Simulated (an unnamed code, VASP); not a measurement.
**Cross-check of GaN between VASP and the unnamed code**

One calculation is typed for both programs; each brings its own data sets. How far apart do they land? The cell is taken from a series of runs on this material, whose earlier steps may have relaxed, scaled, displaced or heated it; both programs get it as it stands.

Calculated with the unnamed code; plane waves, with VASP 6.6.1 beside it; LDA.

## (1) The structure

The structure is orthorhombic, space group Imm2 (No. 44). The conventional cell has a = 3.159 Å, b = 3.245 Å, c = 4.373 Å, α = 90.00°, β = 90.00°, γ = 90.00°. Nearest to N lie 4 Ga at 1.93 to 1.95 Å. Nearest to Ga lie 4 N at 1.93 to 1.95 Å. Farther neighbours and most contacts between anions are not listed.

As a file:

```
N Ga
1.0
     0.03041    2.26403    2.18672
     2.26403    0.03041    2.18672
     2.29443    2.29443    0.00000
N Ga
1 1
Direct
  0.24798 0.24798 0.25202
  0.00202 0.00202 0.99798
```

## (2) the unnamed code: zone-centre phonons, LDA, pair 1

The unnamed code runs on its PAW soft_1 files.

Second derivatives magnify differences that forces hide, and they need a tight electronic threshold.

input.yaml reads:

```yaml
crystal:
  lattice:
    - [0.0304050681, 2.2640255201, 2.1867166411]
    - [2.2640255201, 0.0304050681, 2.1867166411]
    - [2.2944305881, 2.2944305881, -1.0e-10]
  atoms:
    - { symbol: "N", position: [0.2479784311, 0.2479784311, 0.2520215689] }
    - { symbol: Ga, position: [0.0020215689, 0.0020215689, -0.0020215689] }
kpoints:
  mp_grid: { grid: [12, 12, 12] }
hamiltonian:
  xc: lda
  pseudopotentials: { kind: paw, paw: { folder: soft_1 }, xc_functional: pbe }
scf:
  occupations: { method: fixed }
output:
  eigenvalues: true
phonons:
  method: dfpt
```

Started as:

```bash
$ dft run input.yaml --threads 4 --pin off --max-ram 10240MiB --backend cpu --events-out ev --progress --plain --runs-dir out
```

Numbers of over 12 decimals in the logs are rounded to 6 here.

The program printed:

```text
zone centre: on kpoints.mp_grid the ground state, and the responses unless they are solved on pairs of k-points, stand on 476 of the mesh's 1728 k-points, reduced under 2 symmetry operations, with k and −k counted as one. Each operation leaves every solved displacement unchanged or reverses it
Engine: dft, aarch64-unknown-linux-gnu
Pseudopotentials: kind: paw
Pseudopotential: N, paw, valence charge 5, recommended cutoff 420 eV (normal), soft_1/N.paw
Pseudopotential: Ga, paw, valence charge 13, recommended cutoff 420 eV (normal), soft_1/Ga.paw
Functional definition: SPW92
  exchange = slater_x
  correlation = pw_c
Crystal: 2 atoms, lattice volume = 22.413 Å³
Basis set: ecut = 420 eV, 427 PW (Γ), exchange–correlation on 48×48×48 points (8 copies of the dense FFT grid, shifted against one another)
Bands: 13, of which v1, the nominal top of the filled ones, is band 9 counted from 1 (8 counted from 0)
Symmetry: 4 space group operations
k-points: 476 of 1728 (irreducible under 2 space group operations, time reversal used)
Non-local potential: N, projectors of the file, l = 0: 2, l = 1: 2, l = 2: 1
Non-local potential: Ga, projectors of the file, l = 0: 2, l = 1: 2, l = 2: 3, l = 3: 1
PAW form: soft (Blöchl's): semilocal exchange-correlation on the pseudo side does not see the compensation charge
PAW frozen core: N, regenerated for the run's functional, and the local potential with it (the file was generated under x = pbe(κ = 0.804, μ = 0.219515), c = pbe(β = 0.066725))
PAW frozen core: Ga, regenerated for the run's functional, and the local potential with it (the file was generated under x = pbe(κ = 0.804, μ = 0.219515), c = pbe(β = 0.066725))
PAW one-centre angular grid: N, 110 points (default); XC on 64 Gauss nodes
PAW one-centre angular grid: Ga, 590 points (default); XC on 64 Gauss nodes
Initial density: superposition of atomic densities (chi_scale 0.1, normalization cell, long waves kept (reshape's long-wave potential 0.00 eV rms))
Initial wavefunctions: pseudopotential atomic-orbital guess
Functional: x = slater, c = lda
SCF iter   1: F=—  HF=-4082.694386 eV  |F-HF|=—  |Δ(HF+E_count)|=         —  Δρ=1.05e-1  dr2=2.15e0  ethr=3.10e-3  ⟨swp⟩=4.0  Hψ=27512  notcnv=0  defer=658
preconditioner: auto → none  [insulator: Δε(μ)=2.632 eV  Ē_g=19.207 eV  n_scr=8 (ndim 8)  ℏωp=33.3 eV  f_vac=0.000  ε∞_Penn≈4.0]
SCF iter   2: F=—  HF=-4082.198833 eV  |F-HF|=—  |Δ(HF+E_count)|=   4.96e-1  Δρ=5.84e-2  dr2=4.73e-1  ethr=3.10e-3  ⟨swp⟩=2.1  Hψ=14526  notcnv=0  defer=153
SCF iter   3: F=—  HF=-4082.081833 eV  |F-HF|=—  |Δ(HF+E_count)|=   1.17e-1  Δρ=1.89e-2  dr2=4.05e-2  ethr=2.63e-3  ⟨swp⟩=2.0  Hψ=8594  notcnv=0  defer=951
SCF iter   4: F=—  HF=-4082.073204 eV  |F-HF|=—  |Δ(HF+E_count)|=   8.63e-3  Δρ=7.76e-3  dr2=5.81e-3  ethr=2.25e-4  ⟨swp⟩=2.0  Hψ=12091  notcnv=0  defer=952
SCF iter   5: F=—  HF=-4082.070407 eV  |F-HF|=—  |Δ(HF+E_count)|=   2.80e-3  Δρ=9.12e-4  dr2=5.31e-5  ethr=3.23e-5  ⟨swp⟩=2.0  Hψ=11239  notcnv=0  defer=952
SCF iter   6: F=—  HF=-4082.070391 eV  |F-HF|=—  |Δ(HF+E_count)|=   1.59e-5  Δρ=1.34e-4  dr2=1.92e-6  ethr=2.95e-7  ⟨swp⟩=2.0  Hψ=9183  notcnv=0  defer=194
SCF iter   7: F=—  HF=-4082.070390 eV  |F-HF|=—  |Δ(HF+E_count)|=   3.89e-7  Δρ=1.56e-5  dr2=2.63e-8  ethr=1.06e-8  ⟨swp⟩=2.7  Hψ=10253  notcnv=0
SCF iter   8: F=—  HF=-4082.070390 eV  |F-HF|=—  |Δ(HF+E_count)|=   4.49e-9  Δρ=1.54e-6  dr2=3.78e-10  ethr=1.46e-10  ⟨swp⟩=2.0  Hψ=7600  notcnv=0
SCF iter   9: F=-4082.070390 eV  HF=-4082.070390 eV  |F-HF|=1.46e-11  |Δ(HF+E_count)|=  1.16e-10  Δρ=3.63e-7  dr2=1.84e-11  ethr=1.00e-12  ⟨swp⟩=6.2  Hψ=32555  notcnv=0
SCF 1 converged in 9 iterations: F = -4082.070390 eV  dr2 = 1.84e-11
  greatest PAW one-centre occupation: 0.996 electrons in one spin orbital (limit 2), on the Ga atom at site 1 (counted from 0), in its partial waves of l = 2
DFPT response loops at Γ: preconditioner auto → none (the input reference at scf.mixing.eps_inf says where Resta's filter doesn't serve); β = 0.50; Broyden in place of MSR1
SCF converged after 9 iterations
Free energy (F): -4082.070390 eV
Harris-Foulkes:  -4082.070390 eV  (|F-HF|=1.46e-11)
Internal energy: -4082.070390 eV  (E = F + TS)
E sigma→0 (E₀):  -4082.070390 eV
Fermi energy:    9.689076 eV
--- Per-component energies (eV) ---
  E_band       = -8.186389
  E_kinetic    = 241.171694
  E_local      = -1400.555256  (includes V_loc(G=0)·N_el)
  E_nonlocal   = -51.859612
  E_hartree    = 886.989849
  E_xc         = -121.623185
  E_vxc        = -131.152810  (∫ρ·V_xc dr)
  E_paw        = -2039.232239  (= ΣΔE_a)
  E_vpaw       = -439.770730  (= ΣTr[D̂ρ^β])
  E_aug_tail   = 0.000626  (compensation charges beyond the density's cutoff)
  E_ewald      = -1598.770793
  E_core_change = 1.808525  (= ΣΔE_core)
  E_smearing   = -0.000000  (= −TS)
  E_closure    = 0.000000  (closes the sum)
  Σ components = -4082.070390   (vs F -4082.070390, Δ=0.00e0)
--- Band table (eV; the first three rows and the last of 476) ---
  k-point 0: bands = [... 5 lower, -3.6817, 9.4590, 9.6232, 9.6891, 11.4452, 19.5977, 19.8095, 20.1852]
  k-point 1: bands = [... 5 lower, -3.6831, 8.7000, 9.5419, 9.5528, 12.0905, 19.3179, 19.8901, 20.2744]
  k-point 2: bands = [... 5 lower, -3.6838, 7.2211, 9.3298, 9.3673, 13.0393, 18.6819, 20.2139, 20.4195]
  k-point 475: bands = [... 5 lower, -1.6764, 3.5565, 6.4245, 6.8032, 12.6704, 15.8554, 21.5714, 23.3299]
--- Phonons (Γ-DFPT): 4 representative perturbations + reference, on 476 of 1728 k-points (Σ response iterations 12) ---
  k mesh reduced under 2 symmetry operations, with k and −k counted as one. Each operation leaves every solved displacement unchanged or reverses it
  ASR residual: 3.146e-4 → 0.000e0 eV/Å²; symmetrization residual: 1.727e-6 eV/Å²
  ASR residual per site (eV/Å²): 3.15e-4 6.19e-5
  Γ frequencies (cm⁻¹): 0.00 0.00 0.00 532.54 533.77 553.46
  non-analytic LO–TO correction: not included (Born effective charges unavailable; polar crystals: no LO–TO splitting at Γ)
```

Run time: 17 s. Hardware: 4 threads of Arm Neoverse V1, shared host; peak memory 0.68 GiB.

Reading the cycles: dr2 is the Hartree energy of the density residual (eV), the measure of convergence; HF is the Harris–Foulkes estimate of the energy, which meets the free energy F at convergence.

## (3) VASP: zone-centre phonons, LDA, pair 1

The same cell, functional (in two slightly different forms) and mesh now go to VASP, with its own data sets.

Lines of VASP's logs that name or quote its potential files are left out.

INCAR reads:

```
SYSTEM = GaN
PREC = Accurate
ENCUT = 600
EDIFF = 1E-08
NELM = 120
ISMEAR = 0
SIGMA = 0.01
LREAL = .FALSE.
ALGO = Normal
GGA = PW92
NBANDS = 15
LORBIT = 11
LWAVE = .FALSE.
LCHARG = .FALSE.
ISIF = 2
IBRION = 8
LASPH = .TRUE.
GGA_COMPAT = .FALSE.
EFERMI = MIDGAP
KPAR = 2
```

POSCAR reads:

```
GaN
1.0
    0.0304050681      2.2640255201      2.1867166411
    2.2640255201      0.0304050681      2.1867166411
    2.2944305881      2.2944305881     -0.0000000001
N Ga
1 1
Direct
    0.2479784311      0.2479784311      0.2520215689
    0.0020215689      0.0020215689      0.9979784311
```

KPOINTS reads:

```
Automatic mesh
0
Gamma
12 12 12
0 0 0
```

PAW data sets: N and Ga_d (LDA family, release 64).

Started as:

```bash
$ mpirun -np 2 vasp_std
```

The program printed:

```text
[banner, memory and clock lines left out]
running    2 mpi-ranks, on    1 nodes
 distrk:  each k-point on    1 cores,    2 groups
 distr:  one band on    1 cores,    1 groups

 POSCAR found type information on POSCAR N Ga
 POSCAR found :  2 types and       2 ions
|                                                                             |
|               ----> ADVICE to this user running VASP <----                  |
|                                                                             |
|     You enforced a specific xc type in the INCAR file but a different       |
|     [... a line on the potential file left out ...]
|     I HOPE YOU KNOW WHAT YOU ARE DOING!                                     |
|                                                                             |

 LDA part: xc-table for (Slater(with rela. corr.)+PW92), standard interpolation
 POSCAR, INCAR and KPOINTS ok, starting setup
 FFT: planning ... GRIDC
 FFT: planning ... GRID_SOFT
 FFT: planning ... GRID
 WAVECAR not read
 entering main loop
       N       E                     dE             d eps       ncg     rms          rms(c)
DAV:   1     0.877009264824E+02    0.87701E+02   -0.10233E+04  9357   0.234E+03
DAV:   2    -0.953092184996E+01   -0.97232E+02   -0.90037E+02  9542   0.360E+02
DAV:   3    -0.159251289016E+02   -0.63942E+01   -0.63639E+01  9478   0.772E+01
DAV:   4    -0.159983831374E+02   -0.73254E-01   -0.73233E-01 10617   0.874E+00
DAV:   5    -0.159992982856E+02   -0.91515E-03   -0.91514E-03  9965   0.931E-01    0.758E+00
DAV:   6    -0.139929520733E+02    0.20063E+01   -0.52581E+00 12614   0.438E+01    0.266E+00
DAV:   7    -0.139647220285E+02    0.28230E-01   -0.26530E-01  9779   0.654E+00    0.168E+00
DAV:   8    -0.139401541054E+02    0.24568E-01   -0.73936E-02  9814   0.302E+00    0.717E-01
DAV:   9    -0.139366270558E+02    0.35270E-02   -0.12622E-02 11356   0.245E+00    0.211E-01
DAV:  10    -0.139367333683E+02   -0.10631E-03   -0.15472E-03 10366   0.555E-01    0.913E-02
DAV:  11    -0.139366563892E+02    0.76979E-04   -0.24725E-04 12877   0.299E-01    0.159E-02
DAV:  12    -0.139366583830E+02   -0.19939E-05   -0.18720E-05  9373   0.489E-02    0.514E-03
DAV:  13    -0.139366583321E+02    0.50953E-07   -0.70058E-07 13291   0.148E-02    0.298E-03
DAV:  14    -0.139366583352E+02   -0.31018E-08   -0.55304E-08  9500   0.246E-03
   1 F= -.13936658E+02 E0= -.13936658E+02  d E =0.000000E+00
 Linear response reoptimize wavefunctions to high precision
DAV:   1    -0.139366583339E+02    0.12960E-08   -0.28664E-09  8893   0.483E-04
DAV:   2    -0.139366583339E+02   -0.16371E-10   -0.13530E-10  5537   0.110E-04
 Linear response DOF=           4
 Linear response progress:
  Degree of freedom:   1/  4
       N       E                     dE             d eps       ncg     rms          rms(c)
RMM:   1    -0.236053982322E+00   -0.23605E+00    0.90631E-02 61818   0.400E+00
RMM:   2    -0.226908237431E+00    0.91457E-02   -0.85733E-03 45086   0.104E+00    0.143E-01
RMM:   3    -0.227987173394E+00   -0.10789E-02   -0.15590E-03 49975   0.335E-01    0.699E-02
RMM:   4    -0.229185082316E+00   -0.11979E-02   -0.35616E-04 49856   0.133E-01    0.175E-02
RMM:   5    -0.229259091622E+00   -0.74009E-04   -0.12102E-05 51171   0.310E-02    0.279E-03
RMM:   6    -0.229210304767E+00    0.48787E-04   -0.87026E-07 50355   0.805E-03    0.127E-03
RMM:   7    -0.229204356564E+00    0.59482E-05   -0.44405E-08 52747   0.199E-03    0.268E-04
RMM:   8    -0.229202215557E+00    0.21410E-05   -0.15180E-08 52125   0.550E-04    0.296E-05
RMM:   9    -0.229201873454E+00    0.34210E-06   -0.92883E-09 52973   0.169E-04    0.107E-05
RMM:  10    -0.229202034013E+00   -0.16056E-06   -0.87493E-09 51953   0.751E-05    0.134E-06
RMM:  11    -0.229202027072E+00    0.69415E-08   -0.85227E-09 51603   0.418E-05    0.361E-07
 first order change of Fermi-energy   0.13829E-03
 force on displaced ion       1 direction 1 : -12.867   0.494   0.001
 Linear response progress:
  Degree of freedom:   2/  4
       N       E                     dE             d eps       ncg     rms          rms(c)
RMM:   1    -0.235587782597E+00   -0.23559E+00    0.91358E-02 19243   0.396E+00
RMM:   2    -0.227140383848E+00    0.84474E-02   -0.83203E-03 14503   0.102E+00    0.141E-01
RMM:   3    -0.228216445312E+00   -0.10761E-02   -0.15079E-03 16082   0.328E-01    0.696E-02
RMM:   4    -0.229411425650E+00   -0.11950E-02   -0.33062E-04 15927   0.128E-01    0.178E-02
RMM:   5    -0.229498432787E+00   -0.87007E-04   -0.11800E-05 16530   0.301E-02    0.288E-03
RMM:   6    -0.229445506928E+00    0.52926E-04   -0.84661E-07 16025   0.796E-03    0.123E-03
RMM:   7    -0.229440202135E+00    0.53048E-05   -0.37284E-08 17017   0.196E-03    0.235E-04
RMM:   8    -0.229437784911E+00    0.24172E-05   -0.54553E-09 16647   0.522E-04    0.277E-05
RMM:   9    -0.229437434767E+00    0.35014E-06   -0.44666E-09 16993   0.161E-04    0.137E-05
RMM:  10    -0.229437549469E+00   -0.11470E-06   -0.43533E-09 16682   0.694E-05    0.248E-06
RMM:  11    -0.229437568820E+00   -0.19351E-07   -0.44400E-09 16724   0.371E-05    0.603E-07
RMM:  12    -0.229437561313E+00    0.75074E-08   -0.46268E-09 15198   0.273E-05    0.245E-07
 first order change of Fermi-energy   0.22824E-01
 force on displaced ion       1 direction 3 :  -0.000  -0.000 -12.414
 Linear response progress:
  Degree of freedom:   3/  4
       N       E                     dE             d eps       ncg     rms          rms(c)
RMM:   1    -0.163490831652E+00   -0.16349E+00    0.25386E-01 33359   0.914E+00
RMM:   2    -0.161181384299E+00    0.23094E-02   -0.33627E-02 51253   0.167E+00    0.555E-02
RMM:   3    -0.161390139725E+00   -0.20876E-03   -0.24659E-03 51658   0.400E-01    0.337E-02
RMM:   4    -0.160998318778E+00    0.39182E-03   -0.16996E-04 54515   0.112E-01    0.359E-03
RMM:   5    -0.161010273244E+00   -0.11954E-04   -0.12492E-05 55541   0.326E-02    0.215E-03
RMM:   6    -0.161005102298E+00    0.51709E-05   -0.94125E-07 55881   0.104E-02    0.336E-04
RMM:   7    -0.161005225236E+00   -0.12294E-06   -0.60495E-08 56487   0.360E-03    0.238E-04
RMM:   8    -0.161005222493E+00    0.27435E-08    0.16659E-08 56000   0.126E-03    0.281E-05
 first order change of Fermi-energy  -0.64929E-05
 force on displaced ion       2 direction 1 : -12.864   0.483   0.000
 Linear response progress:
  Degree of freedom:   4/  4
       N       E                     dE             d eps       ncg     rms          rms(c)
RMM:   1    -0.162794526437E+00   -0.16279E+00    0.28277E-01 10711   0.918E+00
RMM:   2    -0.160923048006E+00    0.18715E-02   -0.33523E-02 16323   0.166E+00    0.548E-02
RMM:   3    -0.161114917211E+00   -0.19187E-03   -0.22788E-03 16615   0.385E-01    0.330E-02
RMM:   4    -0.160758392018E+00    0.35653E-03   -0.14987E-04 17287   0.108E-01    0.419E-03
RMM:   5    -0.160735935249E+00    0.22457E-04   -0.12212E-05 17915   0.322E-02    0.202E-03
RMM:   6    -0.160734270835E+00    0.16644E-05   -0.12111E-06 17797   0.100E-02    0.401E-04
RMM:   7    -0.160733329446E+00    0.94139E-06   -0.26422E-07 18119   0.353E-03    0.223E-04
RMM:   8    -0.160733598616E+00   -0.26917E-06   -0.17839E-08 17758   0.124E-03    0.245E-05
RMM:   9    -0.160733632989E+00   -0.34373E-07   -0.73117E-09 18015   0.484E-04    0.139E-05
RMM:  10    -0.160733569410E+00    0.63579E-07    0.15136E-11 18083   0.197E-04    0.428E-06
RMM:  11    -0.160733553455E+00    0.15956E-07    0.38963E-09 17984   0.917E-05    0.110E-06
RMM:  12    -0.160733553837E+00   -0.38233E-09    0.14701E-09 17192   0.554E-05    0.480E-07
 first order change of Fermi-energy  -0.21701E-01
 force on displaced ion       2 direction 3 :  -0.000  -0.000 -12.414
 Linear response finished
```

From OUTCAR (step 3):

```text
ion  position               nearest neighbor table
   1  0.248  0.248  0.252-   2 1.93   2 1.93   2 1.95   2 1.95
   2  0.002  0.002  0.998-   1 1.93   1 1.93   1 1.95   1 1.95

  LATTYP: Found a body centered orthorhombic cell.
 ALAT       =     3.1588163364
 B/A-ratio  =     1.0272249191
 C/A-ratio  =     1.3845164823

 Subroutine GETGRP returns: Found  4 space group operations
 (whereof  4 operations were pure point group operations)

The static configuration has the point symmetry C_2v.

 Found    280 irreducible k-points:

   k-points           NKPTS =    280   k-points in BZ     NKDIM =    280   number of bands    NBANDS=     15

   dimension x,y,z NGX =    28 NGY =   28 NGZ =   28
   dimension x,y,z NGXF=    56 NGYF=   56 NGZF=   56

   ENCUT  =  600.0 eV  44.10 Ry    6.64 a.u.   6.29  6.29  6.48*2*pi/ulx,y,z

   NELECT =      18.0000    total number of electrons

 k-points in reciprocal lattice and weights: Automatic mesh
   0.00000000  0.00000000  0.00000000       0.001
   0.08333333  0.00000000 -0.00000000       0.002
   0.16666667  0.00000000  0.00000000       0.002
   0.25000000  0.00000000 -0.00000000       0.002
   0.33333333  0.00000000 -0.00000000       0.002
   0.41666667  0.00000000  0.00000000       0.002
   0.50000000  0.00000000 -0.00000000       0.001
   0.08333333  0.08333333 -0.00000000       0.001
   0.16666667  0.08333333  0.00000000       0.002
[...]
0.25000000  0.25000000  0.50000000       0.001
  -0.25000000  0.25000000  0.50000000       0.001

 average (electrostatic) potential at core
       1 -61.7834       2 -64.5367

  Total       -0.4746602     -0.4746602      0.0995068     -0.5876298      0.0000000      0.0000000
  in kB      -33.9302171    -33.9302171      7.1130623    -42.0056358      0.0000000      0.0000000
  external PRESSURE =     -20.2491240 kB  Pullay stress =       0.0000000 kB

  energy-cutoff  :      600.00
  volume of cell :       22.41
      direct lattice vectors                 reciprocal lattice vectors
     0.030405068  2.264025520  2.186716641    -0.223851818  0.223851818  0.228653311
     2.264025520  0.030405068  2.186716641     0.223851818 -0.223851818  0.228653311
     2.294430588  2.294430588 -0.000000000     0.217918992  0.217918992 -0.228653311

 POSITION                                       TOTAL-FORCE (eV/Angst)
 -----------------------------------------------------------------------------------
      1.14722      1.14722      1.08452        -0.000000     -0.000000     -0.005701
      2.29443      2.29443      0.00884         0.000000      0.000000      0.005701
 -----------------------------------------------------------------------------------
    total drift:                                0.000001      0.000001     -0.000109

 Eigenvectors and eigenvalues of the dynamical matrix
 ----------------------------------------------------

   1 f  =   16.733503 THz   105.139703 2PiTHz  558.169591 cm-1    69.204178 meV
             X         Y         Z           dx          dy          dz
      1.147215  1.147215  1.084517     0.645335   -0.645335    0.000000
      2.294431  2.294431  0.008841    -0.289038    0.289038   -0.000000

   2 f  =   16.131116 THz   101.354788 2PiTHz  538.076098 cm-1    66.712904 meV
             X         Y         Z           dx          dy          dz
      1.147215  1.147215  1.084517     0.000000    0.000000    0.912562
      2.294431  2.294431  0.008841    -0.000000   -0.000000   -0.408939

   3 f  =   16.105708 THz   101.195148 2PiTHz  537.228593 cm-1    66.607826 meV
             X         Y         Z           dx          dy          dz
      1.147215  1.147215  1.084517     0.645247    0.645247   -0.000000
      2.294431  2.294431  0.008841    -0.289234   -0.289234    0.000000

   4 f/i=    0.000069 THz     0.000432 2PiTHz    0.002295 cm-1     0.000284 meV
             X         Y         Z           dx          dy          dz
      1.147215  1.147215  1.084517    -0.000000   -0.000000   -0.408939
      2.294431  2.294431  0.008841    -0.000000   -0.000000   -0.912562

   5 f/i=    0.001832 THz     0.011510 2PiTHz    0.061106 cm-1     0.007576 meV
             X         Y         Z           dx          dy          dz
      1.147215  1.147215  1.084517     0.289234    0.289234   -0.000000
      2.294431  2.294431  0.008841     0.645247    0.645247   -0.000000

   6 f/i=    0.003177 THz     0.019964 2PiTHz    0.105987 cm-1     0.013141 meV
             X         Y         Z           dx          dy          dz
      1.147215  1.147215  1.084517     0.289038   -0.289038    0.000000
      2.294431  2.294431  0.008841     0.645335   -0.645335    0.000000

 ELASTIC MODULI CONTR FROM IONIC RELAXATION (kBar)
 Direction    XX          YY          ZZ          XY          YZ          ZX
 --------------------------------------------------------------------------------
 XX          -4.5730     -4.5730     -5.6437     41.6943      0.0000     -0.0000
 YY          -4.5730     -4.5730     -5.6437     41.6943     -0.0000      0.0000
 ZZ          -5.6437     -5.6437     -6.9650     51.4561      0.0000      0.0000
 XY          41.6943     41.6943     51.4561   -380.1478      0.0000      0.0000
 YZ           0.0000     -0.0000      0.0000      0.0000   -388.5548     60.8433
 ZX          -0.0000      0.0000      0.0000      0.0000     60.8433   -382.1550
 --------------------------------------------------------------------------------
```

The gap is read on the k-mesh alone, so it is an upper bound where the band edges lie off the mesh. Energies printed during the response cycles are not total energies of the cell.

[end of part 1 of 2]

[Lines on the potential files, build, host, timing and source positions are cut from VASP's logs without a mark.]

[Logs are printed without paths, hosts, clocks, repeated set-up lines and the standing remarks that a program may print on its own settings, such as how far it seeks lower states.]

[Hosts, paths, dates, database ids (printed as entryN), source tags and the programs' standing remarks are cut or masked in the printed files.]

[VASP runs that did not converge can be left out without a line of their own.]
